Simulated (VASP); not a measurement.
# Si (Imma) in VASP: notebook

Runs on Si. Level: LDA. Tasks: single point.

All numbers are computed with VASP 6.6.1; they aren't measurements. Logs are shortened: lines on timing, memory, paths and dates and some standing lists are left out, and cuts for length are marked.

**1. The cell of the first run**

The structure is orthorhombic, space group Imma (No. 74). The conventional cell has a = 3.761 Å, b = 3.881 Å, c = 5.319 Å, α = 90.00°, β = 90.00°, γ = 90.00°. Si (site symmetry mm2) has 4 Si at 2.32 to 2.34 Å within 3.1 Å.

**2. Single point, LDA (biaxial strain -2%)**

INCAR

```
SYSTEM = Si
PREC = Accurate
ENCUT = 520
EDIFF = 1E-7
ISMEAR = 0
SIGMA = 0.01
LREAL = .False.
LASPH = .True.
NELM = 100
ALGO = Normal
ISIF = 2
LWAVE = .False.
LCHARG = .False.
NBANDS = 11
LUSENCCL = .False.
```

KPOINTS

```
regular mesh
0
Gamma
  6 6 6
  0 0 0
```

POSCAR

```
Si
1.0
   -1.8804011464     -2.6592887982      1.9407382613
    1.8804011464     -2.6592887982      1.9407382613
    0.0000000000      0.0000000037      3.8814765175
Si
2
Direct
    0.2477164760      0.2477164760      0.2522835240
    0.0022835240      0.0022835240     -0.0022835240
```

Potentials or basis: VASP PAW LDA potentials, release 64 (Si).

Started as:

```
$ cat potpaw_LDA.64/Si/POTCAR > POTCAR
$ mpirun -np 1 vasp_std > vasp.out
```

OUTCAR:

```text
SYSTEM = Si
   PREC = Accurate
   ENCUT = 520
   EDIFF = 1E-7
   ISMEAR = 0
   LREAL = .False.
   LASPH = .True.
   NELM = 100
   ISIF = 2

 ion  position               nearest neighbor table
   1  0.248  0.248  0.252-   2 2.32   2 2.32   2 2.34   2 2.34
   2  0.002  0.002  0.998-   1 2.32   1 2.32   1 2.34   1 2.34

  LATTYP: Found a body centered orthorhombic cell.
 ALAT       =     3.7608022928
 B/A-ratio  =     1.0320873620
 C/A-ratio  =     1.4142135603

  Lattice vectors:

 A1 = (   1.8804011464,   2.6592888019,   1.9407382562)
 A2 = (  -1.8804011464,   2.6592887982,  -1.9407382613)
 A3 = (  -1.8804011464,  -2.6592887982,   1.9407382613)

Analysis of symmetry for initial positions (statically):
=====================================================================
 Subroutine PRICEL returns:
 Original cell was already a primitive cell.

 Routine SETGRP: Setting up the symmetry group for a
 body centered orthorhombic supercell.

 Subroutine GETGRP returns: Found  8 space group operations
 (whereof  4 operations were pure point group operations)
 out of a pool of  8 trial point group operations.

The static configuration has the point symmetry C_2v.
 The point group associated with its full space group is D_2h.

Analysis of symmetry for dynamics (positions and initial velocities):
=====================================================================
 Subroutine PRICEL returns:
 Original cell was already a primitive cell.

 Routine SETGRP: Setting up the symmetry group for a
 body centered orthorhombic supercell.

 Subroutine GETGRP returns: Found  8 space group operations
 (whereof  4 operations were pure point group operations)
 out of a pool of  8 trial point group operations.

The dynamic configuration has the point symmetry C_2v.
 The point group associated with its full space group is D_2h.

 Subroutine INISYM returns: Found  8 space group operations
 (whereof  4 operations are pure point group operations),
 and found     1 'primitive' translations

----------------------------------------------------------------------------------------

                                     Primitive cell

  volume of cell :      38.8189

  direct lattice vectors                    reciprocal lattice vectors
    -1.880401146 -2.659288798  1.940738261    -0.265900710 -0.188020195  0.000000000
     1.880401146 -2.659288798  1.940738261     0.265900710 -0.188020195  0.000000000
     0.000000000  0.000000004  3.881476517     0.000000000  0.188020196  0.257633917

  length of vectors
     3.791330951  3.791330951  3.881476517     0.325660531  0.325660531  0.318946436

  position of ions in fractional coordinates (direct lattice)
     0.247716476  0.247716476  0.252283524
     0.002283524  0.002283524  0.997716476

  ion indices of the primitive-cell ions
   primitive index   ion index
                 1           1
                 2           2

----------------------------------------------------------------------------------------

 KPOINTS: regular mesh

Automatic generation of k-mesh.
 Grid dimensions read from file:
 generate k-points for:    6    6    6

 Generating k-lattice:

  Cartesian coordinates                     Fractional coordinates (reciprocal lattice)
    -0.044316785 -0.031336699  0.000000000     0.166666667 -0.000000000  0.000000000
     0.044316785 -0.031336699  0.000000000    -0.000000000  0.166666667  0.000000000
     0.000000000  0.031336699  0.042938986    -0.000000000 -0.000000000  0.166666667

  Length of vectors
     0.054276755  0.054276755  0.053157739

  Shift w.r.t. Gamma in fractional coordinates (k-lattice)
     0.000000000  0.000000000  0.000000000

 Subroutine IBZKPT returns following result:
 ===========================================

 Found     46 irreducible k-points:

 Following reciprocal coordinates:
            Coordinates               Weight
  0.000000  0.000000  0.000000      1.000000
  0.166667  0.000000  0.000000      4.000000
  0.333333  0.000000  0.000000      4.000000
  0.500000  0.000000  0.000000      2.000000
  0.166667  0.166667  0.000000      2.000000
  0.333333  0.166667  0.000000      4.000000
[... 16 lines left out ...]
 -0.166667  0.333333  0.166667      4.000000
  0.500000  0.500000  0.166667      4.000000
 [... further k-points ...]
   k-points           NKPTS =     46   k-points in BZ     NKDIM =     46   number of bands    NBANDS=     11
   number of dos      NEDOS =    301   number of ions     NIONS =      2
   total plane-waves  NPLWV =  23520
   dimension x,y,z NGX =    28 NGY =   28 NGZ =   30
   dimension x,y,z NGXF=    56 NGYF=   56 NGZF=   60
   ions per type =               2
   NGX,Y,Z   is equivalent  to a cutoff of  12.28, 12.28, 12.85 a.u.
   NGXF,Y,Z  is equivalent  to a cutoff of  24.56, 24.56, 25.70 a.u.
 SYSTEM =  Si
   PREC   = accura    normal or accurate (medium, high low for compatibility)
   ISTART =      0    job   : 0-new  1-cont  2-samecut
   ICHARG =      2    charge: 1-file 2-atom 10-const
   ISPIN  =      1    spin polarized calculation?
   LNONCOLLINEAR =      F non collinear calculations
   LSORBIT =      F    spin-orbit coupling
   LASPH  =      T    aspherical Exc in radial PAW
   ENCUT  =  520.0 eV  38.22 Ry    6.18 a.u.   7.05  7.05  7.22*2*pi/ulx,y,z
   NELM   =    100;   NELMIN=  2; NELMDL= -5     # of ELM steps
   EDIFF  = 0.1E-06   stopping-criterion for ELM
   LREAL  =      F    real-space projection
   EDIFFG = 0.1E-05   stopping-criterion for IOM
   NSW    =      0    number of steps for IOM
   IBRION =     -1    ionic relax: 0-MD 1-quasi-New 2-CG
   NFREE  =      0    steps in history (QN), initial steepest desc. (CG)
   ISIF   =      2    stress and relaxation
   ISYM   =      2    0-nonsym 1-usesym 2-fastsym
   POTIM  = 0.5000    time-step for ionic-motion
   TEBEG  =    0.0;   TEEND  =   0.0 temperature during run
   PSTRESS=    0.0 pullay stress
   NELECT =       8.0000    total number of electrons
   NUPDOWN=      -1.0000    fix difference up-down
   EMIN   =  10.00;   EMAX   =-10.00  energy-range for DOS
   EFERMI =   0.00;   METHOD = LEGACY
   ISMEAR =     0;   SIGMA  =   0.01  broadening in eV -4-tet -1-fermi 0-gaus
   EFERMI_NEDOS =   21; number of points for ismear=-14 and -15
   IALGO  =     38    algorithm
   IMIX   =      4    mixing-type and parameters
     AMIX     =   0.40;   BMIX     =  1.00
     AMIX_MAG =   1.60;   BMIX_MAG =  1.00
  volume/ion in A,a.u.               =      19.41       130.98
  Fermi-wavevector in a.u.,A,eV,Ry     =   0.966994  1.827354 12.722504  0.935078
  Thomas-Fermi vector in A             =   2.096843
   LORBIT       =      0    0 simple, 1 ext, 2 COOP (PROOUT), +10 PAW based schemes
   GGA     = CA    functional components
   LHFCALC =     F    Hartree Fock is set to
   AEXX    =    0.0000 exact exchange contribution
   IVDW    =     0    specifies the selected vdW correction
   LEPSILON=     F    determine dielectric tensor
   LRPA    =     F    only Hartree local field effects (RPA)
 non-spin polarized calculation
 Gauss-broadening in eV      SIGMA  =   0.01
  energy-cutoff  :      520.00
  volume of cell :       38.82
 maximum number of plane-waves:      1058
   NGX = 15   NGY = 15   NGZ = 15

 number of electron       8.0000000 magnetization

 Free energy of the ion-electron system (eV)
  ---------------------------------------------------
  ext. energy  EPLUGINS =         0.00000000
  ---------------------------------------------------
  free energy    TOTEN  =       -11.87939548 eV

  energy without entropy =      -11.87939548  energy(sigma->0) =      -11.87939548

 E-fermi :   6.2742     XC(G=0):  -9.7206

 val. band max:        6.2221248957   @ k =   0.0000   0.0000   0.0000
 cond. band min:       6.3155442741   @ k =   0.5000   0.5000   0.0000
 fundamental gap:      0.0934193784
 Fermi energy:         6.2741536056

 k-point     1 :       0.0000    0.0000    0.0000
  band No.  band energies     occupation
      1      -6.0736      2.00000
      2       5.9172      2.00000
      3       6.1661      2.00000
      4       6.2221      2.00000
      5       8.4808      0.00000
      6       8.5083      0.00000
      7       8.8351      0.00000
      8       9.7554      0.00000
      9      13.7047      0.00000
     10      13.9151      0.00000
     11      13.9829      0.00000

 k-point     2 :       0.1667    0.0000    0.0000
  band No.  band energies     occupation
      1      -5.6932      2.00000
      2       3.8075      2.00000
      3       5.4380      2.00000
      4       5.6928      2.00000
      5       8.3115      0.00000
      6       9.1652      0.00000
      7       9.3914      0.00000
      8      11.7914      0.00000
      9      12.9775      0.00000
     10      13.2677      0.00000
     11      15.1181      0.00000

 k-point     3 :       0.3333    0.0000    0.0000
  band No.  band energies     occupation
      1      -4.6162      2.00000
      2       0.7401      2.00000
      3       4.8671      2.00000
      4       5.1163      2.00000
      5       7.6872      0.00000
      6       9.3906      0.00000
      7       9.6559      0.00000
      8      13.7582      0.00000
      9      13.9626      0.00000
     10      14.2739      0.00000
     11      15.2885      0.00000
[... 267 lines left out ...]
 k-point    23 :      -0.1667    0.3333    0.1667
  band No.  band energies     occupation
      1      -3.6642      2.00000
      2       0.4045      2.00000
      3       2.4703      2.00000
      4       3.6348      2.00000
      5       8.8539      0.00000
      6       9.5729      0.00000
      7       9.9725      0.00000
      8      13.1888      0.00000
      9      14.9788      0.00000
     10      16.4201      0.00000
     11      19.4313      0.00000

 k-point    24 :       0.5000    0.5000    0.1667
  band No.  band energies     occupation
      1      -2.8969      2.00000
      2      -0.5133      2.00000
      3       2.2183      2.00000
      4       3.5975      2.00000
      5       7.1335      0.00000
      6       8.3049      0.00000
      7      13.5803      0.00000
      8      13.7429      0.00000
      9      16.9046      0.00000
     10      16.9713      0.00000
     11      18.5557      0.00000

 [... further k-points ...]

------------------------ aborting loop because EDIFF is reached ----------------------------------------

  FORCE on cell =-STRESS in cart. coord.  units (eV):
  Direction    XX          YY          ZZ          XY          YZ          ZX
  --------------------------------------------------------------------------------------
  -------------------------------------------------------------------------------------
  Total        0.8555595      0.6203046     -0.2981665      0.0000000     -0.0000000      0.0000000
  in kB       35.3116350     25.6019235    -12.3062726      0.0000000     -0.0000000      0.0000000
  external PRESSURE =      16.2024287 kB  Pullay stress =       0.0000000 kB

 VOLUME and BASIS-vectors are now :
 -----------------------------------------------------------------------------
  energy-cutoff  :      520.00
  volume of cell :       38.82
      direct lattice vectors                 reciprocal lattice vectors
    -1.880401146 -2.659288798  1.940738261    -0.265900710 -0.188020195  0.000000000
     1.880401146 -2.659288798  1.940738261     0.265900710 -0.188020195  0.000000000
     0.000000000  0.000000004  3.881476517     0.000000000  0.188020196  0.257633917

 POSITION                                       TOTAL-FORCE (eV/Angst)
 -----------------------------------------------------------------------------------
      0.00000     -1.31750      1.94074         0.000000     -0.005042      0.000000
      0.00000     -0.01215      3.88148         0.000000      0.005042     -0.000000
 -----------------------------------------------------------------------------------
    total drift:                               -0.000000     -0.000000     -0.000000

  FREE ENERGIE OF THE ION-ELECTRON SYSTEM (eV)
  ---------------------------------------------------
  free  energy   TOTEN  =       -11.8793954780 eV

  energy  without entropy=      -11.8793954780  energy(sigma->0) =      -11.87939548
```

Run time: 51 s. Hardware: 1 × NVIDIA H100 80GB with 1 thread of AMD EPYC 7R13 (Zen 3), shared host; peak memory 1.2 GiB.

Results:

```
Free energy            : -11.8794 eV
Pressure               : 1.6 GPa
Largest force          : 0.005 eV/Å
Band gap on the k mesh : 0.09 eV (least direct gap 2.26 eV)
```

Forces in eV/Å, atoms in the order of the input:
```
Si   0.000 -0.005  0.000
Si   0.000  0.005  0.000
```

Levels at points of the mesh, in eV from the valence-band top:
| k point | band 1 | band 2 | band 3 | band 4 | band 5 | band 6 | band 7 | band 8 |
| --- | --- | --- | --- | --- | --- | --- | --- | --- |
| (0.00, 0.00, 0.00) | -12.30 | -0.30 | -0.06 | 0.00 | 2.26 | 2.29 | 2.61 | 3.53 |
| (0.50, 0.00, 0.00) | -9.80 | -7.23 | -1.56 | -1.31 | 1.22 | 2.95 | 3.24 | 7.31 |
| (0.50, 0.50, 0.00) | -8.03 | -7.92 | -3.35 | -2.92 | 0.09 | 0.58 | 9.99 | 10.22 |
| (0.00, 0.00, 0.50) | -9.95 | -7.30 | -1.27 | -1.23 | 1.58 | 3.22 | 3.24 | 7.55 |
| (0.50, 0.00, 0.50) | -8.07 | -8.07 | -3.01 | -3.01 | 0.46 | 0.46 | 10.00 | 10.00 |

Caveat: the cell differs from its parent crystal (biaxial strain -2%).

**3. Single point, LDA (biaxial strain +2%)**

INCAR

```
SYSTEM = Si
ALGO = Normal
EDIFF = 1E-6
ENCUT = 520
GGA = CA
ISIF = 2
ISMEAR = 0
LASPH = .True.
LCHARG = .True.
LELF = .True.
LREAL = .False.
LUSENCCL = .False.
LVHAR = .True.
LWAVE = .False.
NBANDS = 11
NELM = 80
PREC = Accurate
SIGMA = 0.01
```

KPOINTS

```
k-points
0
Gamma
  6 6 6
  0 0 0
```

POSCAR

```
Si
1.0
   -1.9571522136     -2.7678311983      1.9016660582
    1.9571522136     -2.7678311983      1.9016660582
    0.0000000000      0.0000000034      3.8033321116
Si
2
Direct
    0.2516508767      0.2516508767      0.2483491233
   -0.0016508767     -0.0016508767      0.0016508767
```

Potentials or basis: VASP PAW LDA potentials, release 64 (Si).

Started as:

```
$ cat potpaw_LDA.64/Si/POTCAR > POTCAR
$ mpirun -np 1 vasp_std > vasp.out
```

It took 44 s on 1 × NVIDIA H100 80GB with 1 thread of AMD EPYC 7R13 (Zen 3), shared host; peak memory 1.2 GiB.

Results (log left out):

| Property | Result |
| --- | --- |
| Free energy | -11.8626 eV |
| Pressure | -3.8 GPa |
| Largest force | 0.004 eV/Å |
| Band gap on the k mesh | 0.36 eV (least direct gap 2.17 eV) |

Forces in eV/Å, atoms in the order of the input:
```
Si   0.000  0.004  0.000
Si   0.000 -0.004  0.000
```

Stress tensor (GPa, compression positive):
```
-5.45  0.00  0.00
 0.00 -4.80  0.00
 0.00  0.00 -1.23
```

Levels at points of the mesh, in eV from the valence-band top:
```csv
k point,band 2,band 3,band 4,band 5,band 6,band 7
"(0.00, 0.00, 0.00)",-0.25,-0.23,0.00,2.17,2.22,2.50
"(0.50, 0.00, 0.00)",-7.04,-1.37,-1.14,1.28,3.11,3.33
"(0.50, 0.50, 0.00)",-7.88,-3.05,-2.68,0.36,0.77,9.50
"(0.00, 0.00, 0.50)",-7.00,-1.43,-1.38,1.02,3.06,3.08
"(0.50, 0.00, 0.50)",-7.86,-2.98,-2.98,0.45,0.45,9.50
```

Caveat: the cell differs from its parent crystal (biaxial strain +2%); the pressure is far from zero, so the cell isn’t at rest at this level. A k mesh can miss the band edges.
